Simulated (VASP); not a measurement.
# LiLaSO (P4/nmm) in VASP: a series of runs, part 2 of 2

VASP 6.6.1. The steps go on from the part before.

## (3) Relaxation of cell and atoms, PBEsol

This run uses another cell than the first one, of 17.91 Å³/atom.

File INCAR:

```
PREC = Accurate ; ENCUT = 600
EDIFF = 1E-7 ; ISMEAR = 0
SIGMA = 0.02 ; LREAL = F
LASPH = T ; NELM = 100
ALGO = Normal ; ISIF = 3
LWAVE = F ; LCHARG = F
GGA = PS ; IBRION = 2
NSW = 100 ; EDIFFG = -0.005
```

File KPOINTS:

```
regular mesh
0
Gamma
  6 6 4
```

File POSCAR:

```
LiLaSO
1.0
    4.0347727400      0.0000000000      0.0000000000
    0.0000000000      4.0347727400      0.0000000000
    0.0000000000      0.0000000000      8.8012384100
La Li O S
2 2 2 2
Direct
    0.0000000000      0.5000000000      0.8582170000
    0.5000000000      0.0000000000      0.1417830000
    0.5000000000      0.5000000000      0.5000000000
    0.0000000000      0.0000000000      0.5000000000
    0.0000000000      0.0000000000      0.0000000000
    0.5000000000      0.5000000000      0.0000000000
    0.5000000000      0.0000000000      0.6612380000
    0.0000000000      0.5000000000      0.3387620000
```

Potentials or basis: VASP PAW PBE potentials, release 64 (La, Li_sv, O, S).

Run with:

```
$ cat potpaw_PBE.64/La/POTCAR potpaw_PBE.64/Li_sv/POTCAR potpaw_PBE.64/O/POTCAR potpaw_PBE.64/S/POTCAR > POTCAR
$ mpirun -np 1 vasp_std > vasp.out
```

OUTCAR:

```text
PREC = Accurate
   ENCUT = 600
   EDIFF = 1E-7
   ISMEAR = 0
   LREAL = F
   LASPH = T
   NELM = 100
   ISIF = 3
   GGA = PS
   IBRION = 2
   NSW = 100
   EDIFFG = -0.005

 ion  position               nearest neighbor table
   1  0.000  0.500  0.858-   5 2.37   6 2.37   5 2.37   6 2.37
   2  0.500  0.000  0.142-   5 2.37   6 2.37   6 2.37   5 2.37
   3  0.500  0.500  0.500-   7 2.47   8 2.47   7 2.47   8 2.47
   4  0.000  0.000  0.500-   7 2.47   8 2.47   8 2.47   7 2.47
   5  0.000  0.000  0.000-   1 2.37   2 2.37   1 2.37   2 2.37
   6  0.500  0.500  0.000-   1 2.37   2 2.37   2 2.37   1 2.37
   7  0.500  0.000  0.661-   3 2.47   4 2.47   3 2.47   4 2.47
   8  0.000  0.500  0.339-   3 2.47   4 2.47   4 2.47   3 2.47

  LATTYP: Found a simple tetragonal cell.
 ALAT       =     4.0347727400
 C/A-ratio  =     2.1813467516

  Lattice vectors:

 A1 = (   4.0347727400,   0.0000000000,   0.0000000000)
 A2 = (   0.0000000000,   4.0347727400,   0.0000000000)
 A3 = (   0.0000000000,   0.0000000000,   8.8012384100)

Analysis of symmetry for initial positions (statically):
=====================================================================
 Subroutine PRICEL returns:
 Original cell was already a primitive cell.

 Routine SETGRP: Setting up the symmetry group for a
 simple tetragonal supercell.

 Subroutine GETGRP returns: Found 16 space group operations
 (whereof  8 operations were pure point group operations)
[... 262 lines left out ...]

 number of electron      52.0000014 magnetization

 E-fermi :   5.0339     XC(G=0):  -9.9978

 val. band max:        4.8440571613   @ k =   0.0000   0.0000   0.0000
 cond. band min:       7.9231728831   @ k =   0.0000   0.0000   0.0000
 fundamental gap:      3.0791157219
 Fermi energy:         5.0338808453

 k-point     1 :       0.0000    0.0000    0.0000
  band No.  band energies     occupation
      1     -38.5622      2.00000
      2     -38.5265      2.00000
      3     -25.6635      2.00000
      4     -25.4009      2.00000
      5     -13.0637      2.00000
      6     -11.6251      2.00000
[... 842 lines left out ...]
  FREE ENERGIE OF THE ION-ELECTRON SYSTEM (eV)
  ---------------------------------------------------
  free  energy   TOTEN  =       -53.9628171024 eV

  energy  without entropy=      -53.9628171024  energy(sigma->0) =      -53.96281710

[... ionic steps 4 to 9 ...]

--------------------------------------- Ionic step       10  -------------------------------------------

 number of electron      52.0000006 magnetization

------------------------ aborting loop because EDIFF is reached ----------------------------------------
[... 79 lines left out ...]
--------------------------------------- Ionic step       12  -------------------------------------------

 number of electron      52.0000006 magnetization

 Free energy of the ion-electron system (eV)
  ---------------------------------------------------
  ext. energy  EPLUGINS =         0.00000000
  ---------------------------------------------------
  free energy    TOTEN  =       -53.97814954 eV

  energy without entropy =      -53.97814954  energy(sigma->0) =      -53.97814954

 E-fermi :   5.0584     XC(G=0): -10.0700

 val. band max:        4.9456086474   @ k =   0.0000   0.0000   0.0000
 cond. band min:       8.0183541317   @ k =   0.0000   0.0000   0.0000
 fundamental gap:      3.0727454843
 Fermi energy:         5.0584013932

 k-point     1 :       0.0000    0.0000    0.0000
  band No.  band energies     occupation
      1     -38.4990      2.00000
      2     -38.4623      2.00000
      3     -25.4465      2.00000
      4     -25.1972      2.00000
      5     -12.8236      2.00000
      6     -11.3290      2.00000
[... 842 lines left out ...]
  FREE ENERGIE OF THE ION-ELECTRON SYSTEM (eV)
  ---------------------------------------------------
  free  energy   TOTEN  =       -53.9781495423 eV

  energy  without entropy=      -53.9781495423  energy(sigma->0) =      -53.97814954

 reached required accuracy - stopping structural energy minimisation
```

CONTCAR:

```text
LiLaSO
   1.00000000000000
     3.9726205415949778    0.0000000000000000   -0.0000000000000000
     0.0000000000000000    3.9726205415949778    0.0000000000000000
     0.0000000000000000    0.0000000000000000    8.6247157187084529
  La              Li              O               S
     2     2     2     2
Direct
     0.0000000000000000    0.5000000000000000    0.8559420296798608
     0.5000000000000000    0.0000000000000000    0.1440579703201392
     0.5000000000000000    0.5000000000000000    0.5000000000000000
     0.0000000000000000    0.0000000000000000    0.5000000000000000
     0.0000000000000000    0.0000000000000000    0.0000000000000000
     0.5000000000000000    0.5000000000000000    0.0000000000000000
     0.5000000000000000    0.0000000000000000    0.6631815851721010
     0.0000000000000000    0.5000000000000000    0.3368184148278988

  0.00000000E+00  0.00000000E+00  0.00000000E+00
  0.00000000E+00  0.00000000E+00  0.00000000E+00
  0.00000000E+00  0.00000000E+00  0.00000000E+00
  0.00000000E+00  0.00000000E+00  0.00000000E+00
  0.00000000E+00  0.00000000E+00  0.00000000E+00
  0.00000000E+00  0.00000000E+00  0.00000000E+00
  0.00000000E+00  0.00000000E+00  0.00000000E+00
  0.00000000E+00  0.00000000E+00  0.00000000E+00
```

It took 28 min on 1 thread of Intel Xeon 6975P-C, shared host; peak memory 0.4 GiB.

Results:

```
Free energy                           : -53.9781 eV
Relaxed volume                        : 17.01 Å³/atom
Relaxed cell                          : a = 3.973 Å, b = 3.973 Å, c = 8.625 Å, α = 90.00°, β = 90.00°, γ = 90.00°
Space group after relaxing (to 0.1 Å) : P4/nmm (No. 129)
Energy gained by relaxing             : 10.2 meV/atom
Ionic steps                           : 12
Pressure after relaxing               : 0.0 GPa
Largest force after relaxing          : 0.003 eV/Å
Band gap on the k mesh                : 3.07 eV
```

Forces on the atoms (eV/Å):
```
La   0.000  0.000 -0.002
La   0.000  0.000  0.002
Li   0.000  0.000  0.000
Li   0.000  0.000  0.000
O    0.000  0.000  0.000
O    0.000  0.000  0.000
S    0.000  0.000 -0.003
S    0.000  0.000  0.003
```

The path:
```csv
step,energy change (eV),largest force (eV/Å),pressure (GPa),volume (Å³)
1,0.0000,0.2937,-3.70,143.28
2,-0.0396,0.8956,2.28,134.88
3,-0.0661,0.4127,-0.21,138.03
4,-0.0786,0.1568,-0.08,136.92
5,-0.0809,0.0125,0.01,136.21
6,-0.0809,0.0153,0.01,136.24
7,-0.0812,0.0080,-0.02,136.25
8,-0.0814,0.0047,-0.07,136.25
9,-0.0814,0.0217,0.07,136.06
10,-0.0815,0.0097,0.00,136.16
11,-0.0815,0.0108,0.00,136.15
12,-0.0815,0.0034,0.01,136.11
```

Final structure:
```yaml
crystal:
  lattice:
    - [3.97262, 0.00000, 0.00000]
    - [0.00000, 3.97262, 0.00000]
    - [0.00000, 0.00000, 8.62472]
  atoms:
    - { symbol: La, position: [0.00000, 0.50000, 0.85594] }
    - { symbol: La, position: [0.50000, 0.00000, 0.14406] }
    - { symbol: Li, position: [0.50000, 0.50000, 0.50000] }
    - { symbol: Li, position: [0.00000, 0.00000, 0.50000] }
    - { symbol: O, position: [0.00000, 0.00000, 0.00000] }
    - { symbol: O, position: [0.50000, 0.50000, 0.00000] }
    - { symbol: S, position: [0.50000, 0.00000, 0.66318] }
    - { symbol: S, position: [0.00000, 0.50000, 0.33682] }
```

Levels at points of the mesh, in eV from the valence-band top:
| k point | band 23 | band 24 | band 25 | band 26 | band 27 | band 28 | band 29 | band 30 |
| --- | --- | --- | --- | --- | --- | --- | --- | --- |
| (0.00, 0.00, 0.00) | -1.05 | -0.07 | 0.00 | 0.00 | 3.07 | 3.35 | 3.85 | 4.31 |
| (0.50, 0.00, 0.00) | -0.74 | -0.74 | -0.65 | -0.65 | 3.95 | 3.95 | 4.21 | 4.21 |
| (0.50, 0.50, 0.00) | -1.32 | -1.32 | -1.14 | -1.14 | 3.72 | 3.72 | 4.45 | 4.45 |
| (0.00, 0.00, 0.50) | -0.69 | -0.69 | -0.22 | -0.22 | 3.21 | 3.27 | 3.92 | 4.49 |
| (0.50, 0.00, 0.50) | -0.73 | -0.73 | -0.62 | -0.62 | 4.00 | 4.00 | 4.20 | 4.20 |
| (0.50, 0.50, 0.50) | -1.17 | -1.17 | -1.07 | -1.07 | 3.79 | 3.79 | 4.48 | 4.48 |

Caveat: the cutoff is under 1.25 times the usual one of these potentials, so pressure, stress and relaxed cells hold a basis-set (Pulay) error; the PAW data sets were made with another functional, which shifts forces and pressure a little; spin-orbit coupling is left out, which moves the levels of the heavy elements.

## (4) Single point, PBEsol

File INCAR:

```
SYSTEM = LiLaSO
ALGO = Normal ; EDIFF = 1E-6
ENCUT = 520 ; GGA = PS
ISIF = 2 ; ISMEAR = 0
LASPH = .True. ; LCHARG = .False.
LREAL = Auto ; LWAVE = .False.
NBANDS = 126 ; NELM = 100
PREC = Accurate ; SIGMA = 0.02
```

File KPOINTS:

```
Automatic mesh
0
Gamma
  2 2 2
  0.5 0.5 0.5
```

File POSCAR:

```
LiLaSO
1.0
    7.9500062573      0.0000000000      0.0000000000
    0.0000000000      7.9500062573      0.0000000000
    0.0000000000      0.0000000000      8.6325032221
La Li O S
8 8 8 8
Direct
    0.5000000000      0.2500000000      0.8560084690
    0.5000000000      0.7500000000      0.8560084690
    0.0000000000      0.2500000000      0.8560084690
    0.0000000000      0.7500000000      0.8560084690
    0.2500000000      0.5000000000      0.1439915310
    0.2500000000      0.0000000000      0.1439915310
    0.7500000000      0.5000000000      0.1439915310
    0.7500000000      0.0000000000      0.1439915310
    0.2500000000      0.2500000000      0.5000000000
    0.2500000000      0.7500000000      0.5000000000
    0.7500000000      0.2500000000      0.5000000000
    0.7500000000      0.7500000000      0.5000000000
    0.0000000000      0.5000000000      0.5000000000
    0.0000000000      0.0000000000      0.5000000000
    0.5000000000      0.5000000000      0.5000000000
    0.5000000000      0.0000000000      0.5000000000
    0.0000000000      0.5000000000      0.0000000000
    0.0000000000      0.0000000000      0.0000000000
    0.5000000000      0.5000000000      0.0000000000
    0.5000000000      0.0000000000      0.0000000000
    0.2500000000      0.2500000000      0.0000000000
    0.2500000000      0.7500000000      0.0000000000
    0.7500000000      0.2500000000      0.0000000000
    0.7500000000      0.7500000000      0.0000000000
    0.2500000000      0.0000000000      0.6629011659
    0.2500000000      0.5000000000      0.6629011659
    0.7500000000      0.0000000000      0.6629011659
    0.7500000000      0.5000000000      0.6629011659
    0.0000000000      0.2500000000      0.3370988341
    0.0000000000      0.7500000000      0.3370988341
    0.5000000000      0.2500000000      0.3370988341
    0.5000000000      0.7500000000      0.3370988341
```

Run with:

```
$ cat potpaw_PBE.64/La/POTCAR potpaw_PBE.64/Li_sv/POTCAR potpaw_PBE.64/O/POTCAR potpaw_PBE.64/S/POTCAR > POTCAR
$ mpirun -np 1 vasp_std > vasp.out
```

Wall time 6.6 min (1 thread of Intel Xeon 6975P-C, shared host); peak memory 0.56 GiB.

It converged, with:

* Free energy: -215.8998 eV
* Largest force: 0.022 eV/Å
* Band gap on the k mesh: 3.75 eV

Forces in eV/Å, atoms in the order of the input:
```
La   0.000  0.000  0.013
La   0.000  0.000  0.013
La   0.000  0.000  0.013
La   0.000  0.000  0.013
La   0.000  0.000 -0.013
La   0.000  0.000 -0.013
La   0.000  0.000 -0.013
La   0.000  0.000 -0.013
Li   0.000  0.000  0.000
Li   0.000  0.000  0.000
Li   0.000  0.000  0.000
Li   0.000  0.000  0.000
Li   0.000  0.000  0.000
Li   0.000  0.000  0.000
Li   0.000  0.000  0.000
Li   0.000  0.000  0.000
O    0.000  0.000  0.000
O    0.000  0.000  0.000
O    0.000  0.000  0.000
O    0.000  0.000  0.000
O    0.000  0.000  0.000
O    0.000  0.000  0.000
O    0.000  0.000  0.000
O    0.000  0.000  0.000
S    0.000  0.000  0.022
S    0.000  0.000  0.022
S    0.000  0.000  0.022
S    0.000  0.000  0.022
S    0.000  0.000 -0.022
S    0.000  0.000 -0.022
S    0.000  0.000 -0.022
S    0.000  0.000 -0.022
```

Levels at points of the mesh, in eV from the valence-band top:
| k point | band 100 | band 101 | band 102 | band 103 | band 104 | band 105 | band 106 | band 107 | band 108 | band 109 |
| --- | --- | --- | --- | --- | --- | --- | --- | --- | --- | --- |
| (0.25, 0.25, 0.25) | -0.47 | -0.40 | -0.40 | -0.20 | 0.00 | 3.75 | 3.80 | 3.90 | 3.95 | 3.95 |

Caveat: the cutoff is under 1.25 times the usual one of these potentials, so pressure, stress and relaxed cells hold a basis-set (Pulay) error; the PAW data sets were made with another functional, which shifts forces and pressure a little; spin-orbit coupling is left out, which moves the levels of the heavy elements; a shifted mesh leaves out Γ, where band edges can lie. A k mesh can miss the band edges.

## (5) Summary

| task | cell | k mesh | cutoff (eV) | gap on the mesh (eV) | largest force (eV/Å) |
| --- | --- | --- | --- | --- | --- |
| single point | a = 3.975, b = 3.975, c = 8.633 Å, 8 atoms, atomic positions A | 6 × 6 × 4 | 520 | 3.07 | 0.01 |
| relaxation of cell and atoms | relaxed from a = 4.035, b = 4.035, c = 8.801 Å, 8 atoms, atomic positions B | 6 × 6 × 4 | 600 | 3.07 | - |
| single point | a = 7.950, b = 7.950, c = 8.633 Å, 32 atoms, atomic positions C | 2 × 2 × 2, shifted | 520 | 3.75 | 0.02 |

Alike in all rows: level PBEsol; potentials or basis VASP PAW PBE potentials, release 64 (La, Li_sv, O, S); no spin polarisation; smearing gaussian 0.02 eV.

Caveats: the cutoff is under 1.25 times the usual one of these potentials, so pressure, stress and relaxed cells hold a basis-set (Pulay) error; the PAW data sets were made with another functional, which shifts forces and pressure a little; spin-orbit coupling is left out, which moves the levels of the heavy elements; a shifted mesh leaves out Γ, where band edges can lie (at least some runs).

Absolute energies hang on the potentials; compare differences alone.
